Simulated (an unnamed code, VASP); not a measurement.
# C (Diamond) in two plane-wave programs

Aim: how closely do two programs agree when they are given the same cell, functional and k mesh? The cell is taken from a series of runs on this material, whose earlier steps may have relaxed, scaled, displaced or heated it; both programs get it as it stands.

Calculated with the unnamed code; plane waves, with VASP 6.6.1 beside it; PBE.

## 1. Starting point

It takes space group I4_1/amd (No. 141, tetragonal). The conventional cell has a = 2.523 Å, b = 2.523 Å, c = 3.607 Å, α = 90.00°, β = 90.00°, γ = 90.00°. Nearest to C lie 4 C at 1.55 Å.

Structure file:

```
C
1.0
     0.00000    1.78404    1.80367
     1.78404    0.00000    1.80367
     1.78404    1.78404    0.00000
C
2
Direct
  0.50000 0.50000 0.50000
  0.75000 0.75000 0.75000
```

## 2. VASP: zone-centre phonons, PBE, pair 1

Second derivatives magnify differences that forces hide, and they need a tight electronic threshold.

Lines of VASP's logs that name or quote its potential files are left out.

INCAR reads:

```
SYSTEM = C
PREC = Accurate
ENCUT = 600
EDIFF = 1E-08
NELM = 120
ISMEAR = 0
SIGMA = 0.01
LREAL = .FALSE.
ALGO = Normal
GGA = PE
NBANDS = 10
LORBIT = 11
LWAVE = .FALSE.
LCHARG = .FALSE.
ISIF = 2
IBRION = 8
LEPSILON = .TRUE.
LASPH = .TRUE.
GGA_COMPAT = .FALSE.
EFERMI = MIDGAP
KPAR = 2
```

POSCAR reads:

```
C
1.0
    0.0000000000      1.7840353360      1.8036727151
    1.7840353360      0.0000000000      1.8036727151
    1.7840353360      1.7840353360      0.0000000000
C
2
Direct
    0.5000000000      0.5000000000      0.5000000000
    0.7500000000      0.7500000000      0.7500000000
```

KPOINTS reads:

```
Automatic mesh
0
Gamma
12 12 12
0 0 0
```

Potentials, in the order of the species: C (PBE family, release 64).

The run is started by

```bash
$ mpirun -np 2 vasp_std
```

Numbers of over 12 decimals in the logs are rounded to 6 here.

The program printed:

```text
[banner, memory and clock lines left out]
running    2 mpi-ranks, on    1 nodes
 distrk:  each k-point on    1 cores,    2 groups
 distr:  one band on    1 cores,    1 groups

 POSCAR found type information on POSCAR C
 POSCAR found :  1 types and       2 ions
 LDA part: xc-table for (Slater+PW92), standard interpolation
 POSCAR, INCAR and KPOINTS ok, starting setup
 FFT: planning ... GRIDC
 FFT: planning ... GRID_SOFT
 FFT: planning ... GRID
 WAVECAR not read
 entering main loop
       N       E                     dE             d eps       ncg     rms          rms(c)
DAV:   1     0.240395105627E+01    0.24040E+01   -0.52105E+03  3396   0.858E+02
DAV:   2    -0.184282916628E+02   -0.20832E+02   -0.20163E+02  4688   0.137E+02
DAV:   3    -0.188008297497E+02   -0.37254E+00   -0.37154E+00  3924   0.147E+01
DAV:   4    -0.188015841050E+02   -0.75436E-03   -0.75432E-03  3476   0.737E-01
DAV:   5    -0.188015850745E+02   -0.96950E-06   -0.96948E-06  3720   0.272E-02    0.544E+00
DAV:   6    -0.183406792729E+02    0.46091E+00   -0.25692E-01  3386   0.379E+00    0.324E+00
DAV:   7    -0.181854892629E+02    0.15519E+00   -0.31175E-01  3574   0.424E+00    0.732E-01
DAV:   8    -0.181872007996E+02   -0.17115E-02   -0.76612E-03  3416   0.705E-01    0.428E-02
DAV:   9    -0.181872351728E+02   -0.34373E-04   -0.64443E-05  3948   0.687E-02    0.232E-02
DAV:  10    -0.181872550705E+02   -0.19898E-04   -0.16006E-05  3410   0.383E-02    0.485E-03
DAV:  11    -0.181872550979E+02   -0.27372E-07   -0.20396E-07  4150   0.442E-03    0.621E-04
DAV:  12    -0.181872550522E+02    0.45711E-07   -0.19090E-08  3520   0.149E-03    0.211E-04
DAV:  13    -0.181872550469E+02    0.53303E-08   -0.55328E-10  1840   0.213E-04
   1 F= -.18187255E+02 E0= -.18187255E+02  d E =0.000000E+00
 Linear response reoptimize wavefunctions to high precision
DAV:   1    -0.181872550492E+02   -0.23133E-08   -0.34545E-11  2212   0.639E-05
DAV:   2    -0.181872550492E+02    0.18190E-11   -0.14720E-12  1712   0.120E-05
 Linear response G [H, r] |phi>, progress :
  Direction:   1
       N       E                     dE             d eps       ncg     rms
RMM:   1    -0.321377737156E+02   -0.32138E+02   -0.38264E+00  7684   0.442E+01
RMM:   2    -0.309426055587E+02    0.11952E+01   -0.10447E+00  5157   0.881E+00
RMM:   3    -0.309502781829E+02   -0.76726E-02   -0.40244E-03  5449   0.526E-01
RMM:   4    -0.309503325171E+02   -0.54334E-04   -0.36072E-05  5699   0.424E-02
RMM:   5    -0.309503332538E+02   -0.73670E-06   -0.29777E-06  5650   0.486E-03
RMM:   6    -0.309503332849E+02   -0.31109E-07   -0.26153E-06  5293   0.137E-03
RMM:   7    -0.309503332800E+02    0.49165E-08   -0.23931E-06  4289   0.103E-03
RMM:   8    -0.309503332890E+02   -0.90125E-08   -0.28577E-06  4074   0.994E-04
RMM:   9    -0.309503332723E+02    0.16658E-07   -0.27002E-06  3741   0.991E-04
RMM:  10    -0.309503332545E+02    0.17809E-07   -0.24479E-06  3055   0.983E-04
 Linear response G [H, r] |phi>, progress :
  Direction:   2
       N       E                     dE             d eps       ncg     rms
RMM:   1    -0.289330004334E+02   -0.28933E+02   -0.98635E-01  7532   0.419E+01
RMM:   2    -0.277091647566E+02    0.12238E+01   -0.79859E-01  5107   0.759E+00
RMM:   3    -0.277109855336E+02   -0.18208E-02   -0.46227E-03  5432   0.458E-01
RMM:   4    -0.277109250143E+02    0.60519E-04   -0.51817E-05  5689   0.387E-02
RMM:   5    -0.277109239134E+02    0.11009E-05   -0.35126E-06  5615   0.451E-03
RMM:   6    -0.277109238759E+02    0.37419E-07   -0.24946E-06  5228   0.140E-03
RMM:   7    -0.277109238714E+02    0.45859E-08   -0.26742E-06  4229   0.109E-03
RMM:   8    -0.277109238889E+02   -0.17580E-07   -0.32401E-06  4034   0.106E-03
RMM:   9    -0.277109238801E+02    0.88280E-08   -0.30111E-06  3753   0.105E-03
RMM:  10    -0.277109238852E+02   -0.51287E-08    0.72435E-07  3083   0.105E-03
 Linear response G [H, r] |phi>, progress :
  Direction:   3
       N       E                     dE             d eps       ncg     rms
RMM:   1    -0.299287473419E+02   -0.29929E+02    0.28741E-01  7494   0.428E+01
RMM:   2    -0.293130965102E+02    0.61565E+00   -0.88895E-01  5115   0.807E+00
RMM:   3    -0.293183393127E+02   -0.52428E-02   -0.41807E-03  5417   0.484E-01
RMM:   4    -0.293183405202E+02   -0.12074E-05   -0.44423E-05  5648   0.400E-02
RMM:   5    -0.293183401029E+02    0.41729E-06   -0.26990E-06  5579   0.463E-03
RMM:   6    -0.293183400758E+02    0.27129E-07   -0.19926E-06  5168   0.140E-03
RMM:   7    -0.293183400697E+02    0.60657E-08   -0.19090E-06  4106   0.108E-03
RMM:   8    -0.293183401023E+02   -0.32639E-07   -0.21893E-06  3902   0.106E-03
RMM:   9    -0.293183401230E+02   -0.20670E-07   -0.22144E-06  3572   0.105E-03
RMM:  10    -0.293183401046E+02    0.18435E-07   -0.51523E-06  2944   0.104E-03
 Linear response to external field (no local field effect), progress :
  Direction:   1
       N       E                     dE             d eps       ncg     rms          rms(c)
RMM:   1    -0.171862281238E+00   -0.17186E+00   -0.64069E-01  7211   0.220E+00
RMM:   2    -0.175943820913E+00   -0.40815E-02   -0.10474E-03  5207   0.264E-01
RMM:   3    -0.175948253997E+00   -0.44331E-05   -0.34513E-06  5237   0.114E-02
RMM:   4    -0.175948275968E+00   -0.21970E-07   -0.17059E-08  5147   0.789E-04
RMM:   5    -0.175948276038E+00   -0.70495E-10   -0.22984E-09  3771   0.753E-05
[...]
RMM:   3    -0.160647899262E+00   -0.36470E-05   -0.27825E-06  5210   0.105E-02
RMM:   4    -0.160647915979E+00   -0.16716E-07   -0.12614E-08  5114   0.730E-04
RMM:   5    -0.160647916031E+00   -0.51967E-10   -0.99137E-10  3661   0.645E-05
 change of polarisation eV/A/(eV/A) component  3 :     0.116    -0.077     0.321
 dielectric tensor                  component  3 :     1.825    -1.209     6.064
 Linear response to external field, progress :
  Direction:   1
       N       E                     dE             d eps       ncg     rms          rms(c)
RMM:   1    -0.152949515810E+00   -0.15295E+00   -0.55928E-01 12394   0.211E+00
RMM:   2    -0.156553114814E+00   -0.36036E-02   -0.91520E-04  8897   0.250E-01    0.714E-01
RMM:   3    -0.156041765732E+00    0.51135E-03   -0.66150E-04  8926   0.202E-01    0.426E-01
RMM:   4    -0.164290842009E+00   -0.82491E-02   -0.10183E-03  8880   0.260E-01    0.390E-02
RMM:   5    -0.165060863217E+00   -0.77002E-03   -0.17471E-05  9007   0.330E-02    0.366E-03
RMM:   6    -0.165089491230E+00   -0.28628E-04   -0.13419E-07  9372   0.344E-03    0.200E-03
RMM:   7    -0.165108418035E+00   -0.18927E-04   -0.12098E-07  9097   0.341E-03    0.132E-04
RMM:   8    -0.165108783577E+00   -0.36554E-06   -0.16837E-09  8461   0.136E-04    0.400E-05
RMM:   9    -0.165108823060E+00   -0.39483E-07   -0.16218E-09  7585   0.973E-05    0.171E-06
 change of polarisation eV/A/(eV/A) component  1 :     0.306     0.041     0.095
 dielectric tensor                  component  1 :     5.828     0.653     1.500
 Linear response to external field, progress :
  Direction:   2
       N       E                     dE             d eps       ncg     rms          rms(c)
RMM:   1    -0.152949545433E+00   -0.15295E+00   -0.55928E-01 12394   0.211E+00
RMM:   2    -0.156553138967E+00   -0.36036E-02   -0.91574E-04  8897   0.250E-01    0.714E-01
RMM:   3    -0.156041631569E+00    0.51151E-03   -0.66150E-04  8924   0.202E-01    0.426E-01
RMM:   4    -0.164290894173E+00   -0.82493E-02   -0.10184E-03  8879   0.260E-01    0.390E-02
RMM:   5    -0.165060895622E+00   -0.77000E-03   -0.17469E-05  9007   0.330E-02    0.366E-03
RMM:   6    -0.165089518723E+00   -0.28623E-04   -0.13482E-07  9363   0.344E-03    0.200E-03
RMM:   7    -0.165108445098E+00   -0.18926E-04   -0.12174E-07  9097   0.341E-03    0.131E-04
RMM:   8    -0.165108811525E+00   -0.36643E-06   -0.23763E-09  8469   0.137E-04    0.400E-05
RMM:   9    -0.165108850180E+00   -0.38654E-07   -0.23563E-09  7598   0.984E-05    0.171E-06
 change of polarisation eV/A/(eV/A) component  2 :     0.041     0.306     0.001
 dielectric tensor                  component  2 :     0.654     5.828     0.011
 Linear response to external field, progress :
  Direction:   3
       N       E                     dE             d eps       ncg     rms          rms(c)
RMM:   1    -0.157050231508E+00   -0.15705E+00   -0.58470E-01  7104   0.212E+00
RMM:   2    -0.160644252257E+00   -0.35940E-02   -0.91050E-04  5164   0.250E-01    0.728E-01
RMM:   3    -0.160130967941E+00    0.51328E-03   -0.65654E-04  5167   0.203E-01    0.434E-01
RMM:   4    -0.168633266911E+00   -0.85023E-02   -0.10253E-03  5162   0.262E-01    0.379E-02
RMM:   5    -0.169370707984E+00   -0.73744E-03   -0.17020E-05  5217   0.326E-02    0.362E-03
RMM:   6    -0.169400523322E+00   -0.29815E-04   -0.13068E-07  5421   0.341E-03    0.199E-03
RMM:   7    -0.169418703342E+00   -0.18180E-04   -0.11876E-07  5285   0.339E-03    0.133E-04
RMM:   8    -0.169419111674E+00   -0.40833E-06   -0.48110E-10  4848   0.128E-04    0.405E-05
RMM:   9    -0.169419128802E+00   -0.17127E-07   -0.37843E-10  4374   0.893E-05    0.175E-06
 change of polarisation eV/A/(eV/A) component  3 :     0.115    -0.076     0.314
 dielectric tensor                  component  3 :     1.805    -1.194     5.954
 Linear response DOF=           2
 Linear response progress:
  Degree of freedom:   1/  2
       N       E                     dE             d eps       ncg     rms          rms(c)
RMM:   1    -0.120359472140E+00   -0.12036E+00   -0.20887E-02 23278   0.205E+00
RMM:   2    -0.110721238857E+00    0.96382E-02   -0.21081E-03 14499   0.388E-01    0.173E-01
RMM:   3    -0.110955644808E+00   -0.23441E-03   -0.14293E-04 14339   0.980E-02    0.962E-02
RMM:   4    -0.111705269360E+00   -0.74962E-03   -0.17150E-04 14284   0.103E-01    0.136E-02
RMM:   5    -0.111647350112E+00    0.57919E-04   -0.28354E-06 15566   0.149E-02    0.103E-03
RMM:   6    -0.111645267796E+00    0.20823E-05    0.32107E-08 15667   0.107E-03    0.531E-04
RMM:   7    -0.111641496697E+00    0.37711E-05   -0.75704E-09 15880   0.655E-04    0.721E-05
RMM:   8    -0.111641510195E+00   -0.13499E-07   -0.26289E-08 16393   0.181E-04    0.147E-05
RMM:   9    -0.111641333275E+00    0.17692E-06   -0.24980E-08 16591   0.121E-04    0.377E-06
RMM:  10    -0.111641339828E+00   -0.65526E-08   -0.37977E-08 15094   0.105E-04    0.222E-07
 first order change of Fermi-energy  -0.19787E-04
 force on displaced ion       1 direction 1 : -36.513  -0.000   0.000
 Born effective charge ion    1 direction 1 :   0.000   0.000   0.000
 Linear response progress:
  Degree of freedom:   2/  2
       N       E                     dE             d eps       ncg     rms          rms(c)
RMM:   1    -0.119445394183E+00   -0.11945E+00   -0.11213E-02 13366   0.205E+00
RMM:   2    -0.110739755551E+00    0.87056E-02   -0.22078E-03  8531   0.389E-01    0.175E-01
RMM:   3    -0.110962237356E+00   -0.22248E-03   -0.16089E-04  8422   0.995E-02    0.971E-02
RMM:   4    -0.111717304954E+00   -0.75507E-03   -0.18820E-04  8313   0.105E-01    0.136E-02
RMM:   5    -0.111656893424E+00    0.60412E-04   -0.33310E-06  9092   0.149E-02    0.102E-03
RMM:   6    -0.111654655527E+00    0.22379E-05   -0.48713E-08  9140   0.105E-03    0.537E-04
RMM:   7    -0.111651007879E+00    0.36476E-05   -0.26650E-08  9284   0.635E-04    0.630E-05
RMM:   8    -0.111651070065E+00   -0.62186E-07   -0.32418E-08  9588   0.174E-04    0.155E-05
RMM:   9    -0.111650893047E+00    0.17702E-06   -0.30999E-08  9673   0.124E-04    0.375E-06
RMM:  10    -0.111650905732E+00   -0.12685E-07   -0.29037E-08  8814   0.106E-04    0.550E-07
RMM:  11    -0.111650904695E+00    0.10368E-08   -0.53031E-08  7899   0.103E-04    0.878E-08
 first order change of Fermi-energy  -0.76113E+01
 force on displaced ion       1 direction 3 :   0.000   0.000 -36.083
 Born effective charge ion    1 direction 3 :   0.000   0.000  -0.000
 Born effective charges drift removed
 Linear response finished
```

Parts of OUTCAR (step 2):

```text
ion  position               nearest neighbor table
   1  0.500  0.500  0.500-   2 1.55   2 1.55   2 1.55   2 1.55
   2  0.750  0.750  0.750-   1 1.55   1 1.55   1 1.55   1 1.55

  LATTYP: Found a body centered tetragonal cell.
 ALAT       =     2.5230069679
 C/A-ratio  =     1.4297802091

 Subroutine GETGRP returns: Found 16 space group operations
 (whereof  8 operations were pure point group operations)

The static configuration has the point symmetry D_2d.
 The point group associated with its full space group is D_4h.

 Found    163 irreducible k-points:

   k-points           NKPTS =    163   k-points in BZ     NKDIM =    163   number of bands    NBANDS=     10

   dimension x,y,z NGX =    20 NGY =   20 NGZ =   20
   dimension x,y,z NGXF=    40 NGYF=   40 NGZF=   40

   ENCUT  =  600.0 eV  44.10 Ry    6.64 a.u.   5.07  5.07  5.04*2*pi/ulx,y,z

   NELECT =       8.0000    total number of electrons

 k-points in reciprocal lattice and weights: Automatic mesh
   0.00000000  0.00000000  0.00000000       0.001
   0.08333333  0.00000000  0.00000000       0.005
   0.16666667  0.00000000  0.00000000       0.005
   0.25000000  0.00000000  0.00000000       0.005
   0.33333333  0.00000000  0.00000000       0.005
   0.41666667  0.00000000  0.00000000       0.005
   0.50000000  0.00000000  0.00000000       0.002
   0.08333333  0.08333333  0.00000000       0.001
   0.16666667  0.08333333  0.00000000       0.005
[...]
-0.33333333  0.16666667  0.50000000       0.002
  -0.25000000  0.25000000  0.50000000       0.001

 average (electrostatic) potential at core
       1 -45.5611       2 -45.5611

  Total       -0.0029306     -0.0029306     -0.7318113      0.0000000      0.0000000     -0.0000000
  in kB       -0.4089462     -0.4089462   -102.1210032      0.0000000      0.0000000     -0.0000000
  external PRESSURE =     -34.3129652 kB  Pullay stress =       0.0000000 kB

  energy-cutoff  :      600.00
  volume of cell :       11.48
      direct lattice vectors                 reciprocal lattice vectors
     0.000000000  1.784035336  1.803672715    -0.280263507  0.280263507  0.277212155
     1.784035336  0.000000000  1.803672715     0.280263507 -0.280263507  0.277212155
     1.784035336  1.784035336  0.000000000     0.280263507  0.280263507 -0.277212155

 POSITION                                       TOTAL-FORCE (eV/Angst)
 -----------------------------------------------------------------------------------
      1.78404      1.78404      1.80367        -0.000000     -0.000000      0.000000
      2.67605      2.67605      2.70551         0.000000      0.000000     -0.000000
 -----------------------------------------------------------------------------------
    total drift:                                0.000000     -0.000000      0.000000

 MACROSCOPIC STATIC DIELECTRIC TENSOR (including local field effects in DFT)
 ------------------------------------------------------
           5.828361     0.000000     0.000000
           0.000000     5.828361     0.000000
           0.000000     0.000000     5.953522
 ------------------------------------------------------

 PIEZOELECTRIC TENSOR (including local field effects)  for field in x, y, z        (C/m^2)
          XX          YY          ZZ          XY          YZ          ZX
  --------------------------------------------------------------------------------
  x     0.00000     0.00000    -0.00000     0.00000     0.00000     0.00000
  y    -0.00000     0.00000     0.00000     0.00000     0.00000     0.00000
  z     0.00000     0.00000     0.00000    -0.00000     0.00000     0.00000

 BORN EFFECTIVE CHARGES (including local field effects) (in |e|, cummulative output)
 ---------------------------------------------------------------------------------
 ion    1
    1     0.00000     0.00000     0.00000
    2     0.00000     0.00000    -0.00000
    3     0.00000     0.00000     0.00000
 ion    2
    1    -0.00000    -0.00000     0.00000
    2    -0.00000    -0.00000     0.00000
    3     0.00000     0.00000     0.00000

 Eigenvectors and eigenvalues of the dynamical matrix
 ----------------------------------------------------

   1 f  =   38.547816 THz   242.203073 2PiTHz 1285.816745 cm-1   159.420887 meV
             X         Y         Z           dx          dy          dz
      1.784035  1.784035  1.803673    -0.374766    0.599625    0.000000
      2.676053  2.676053  2.705509     0.374766   -0.599625   -0.000000

   2 f  =   38.547816 THz   242.203073 2PiTHz 1285.816745 cm-1   159.420887 meV
             X         Y         Z           dx          dy          dz
      1.784035  1.784035  1.803673     0.599625    0.374766    0.000000
      2.676053  2.676053  2.705509    -0.599625   -0.374766   -0.000000

   3 f  =   38.320063 THz   240.772057 2PiTHz 1278.219716 cm-1   158.478975 meV
             X         Y         Z           dx          dy          dz
      1.784035  1.784035  1.803673     0.000000    0.000000    0.707107
      2.676053  2.676053  2.705509     0.000000    0.000000   -0.707107

   4 f  =    0.000001 THz     0.000004 2PiTHz    0.000019 cm-1     0.000002 meV
             X         Y         Z           dx          dy          dz
      1.784035  1.784035  1.803673    -0.000000    0.080114   -0.702554
      2.676053  2.676053  2.705509    -0.000000    0.080114   -0.702554

   5 f/i=    0.000000 THz     0.000000 2PiTHz    0.000000 cm-1     0.000000 meV
             X         Y         Z           dx          dy          dz
      1.784035  1.784035  1.803673    -0.707107    0.000000    0.000000
      2.676053  2.676053  2.705509    -0.707107    0.000000    0.000000

   6 f/i=    0.000000 THz     0.000003 2PiTHz    0.000016 cm-1     0.000002 meV
             X         Y         Z           dx          dy          dz
      1.784035  1.784035  1.803673    -0.000000   -0.702554   -0.080114
      2.676053  2.676053  2.705509    -0.000000   -0.702554   -0.080114

 MACROSCOPIC STATIC DIELECTRIC TENSOR IONIC CONTRIBUTION
 ------------------------------------------------------
           0.000000     0.000000     0.000000
           0.000000     0.000000     0.000000
           0.000000     0.000000     0.000000
 ------------------------------------------------------

 ELASTIC MODULI CONTR FROM IONIC RELAXATION (kBar)
 Direction    XX          YY          ZZ          XY          YZ          ZX
 --------------------------------------------------------------------------------
 XX           0.0000      0.0000      0.0000      0.0000      0.0000      0.0000
 YY           0.0000      0.0000      0.0000      0.0000      0.0000      0.0000
 ZZ           0.0000      0.0000      0.0000      0.0000      0.0000      0.0000
 XY           0.0000      0.0000      0.0000    -19.6466      0.0000      0.0000
 YZ           0.0000      0.0000      0.0000      0.0000    -19.8799      0.0000
 ZX           0.0000      0.0000      0.0000      0.0000      0.0000    -24.0061
 --------------------------------------------------------------------------------

 PIEZOELECTRIC TENSOR IONIC CONTR  for field in x, y, z        (C/m^2)
          XX          YY          ZZ          XY          YZ          ZX
  --------------------------------------------------------------------------------
  x     0.00000     0.00000     0.00000     0.00000     0.00000     0.00000
  y     0.00000     0.00000     0.00000    -0.00000     0.00000     0.00000
  z     0.00000     0.00000     0.00000     0.00000     0.00000     0.00000
```

[end of part 1 of 3]

[Lines on the potential files, build, host, timing and source positions are cut from VASP's logs without a mark.]

[Logs are printed without paths, hosts, clocks, repeated set-up lines and the standing remarks that a program may print on its own settings, such as how far it seeks lower states.]

[Hosts, paths, dates, database ids (printed as entryN), source tags and the programs' standing remarks are cut or masked in the printed files.]

[VASP runs that did not converge can be left out without a line of their own.]
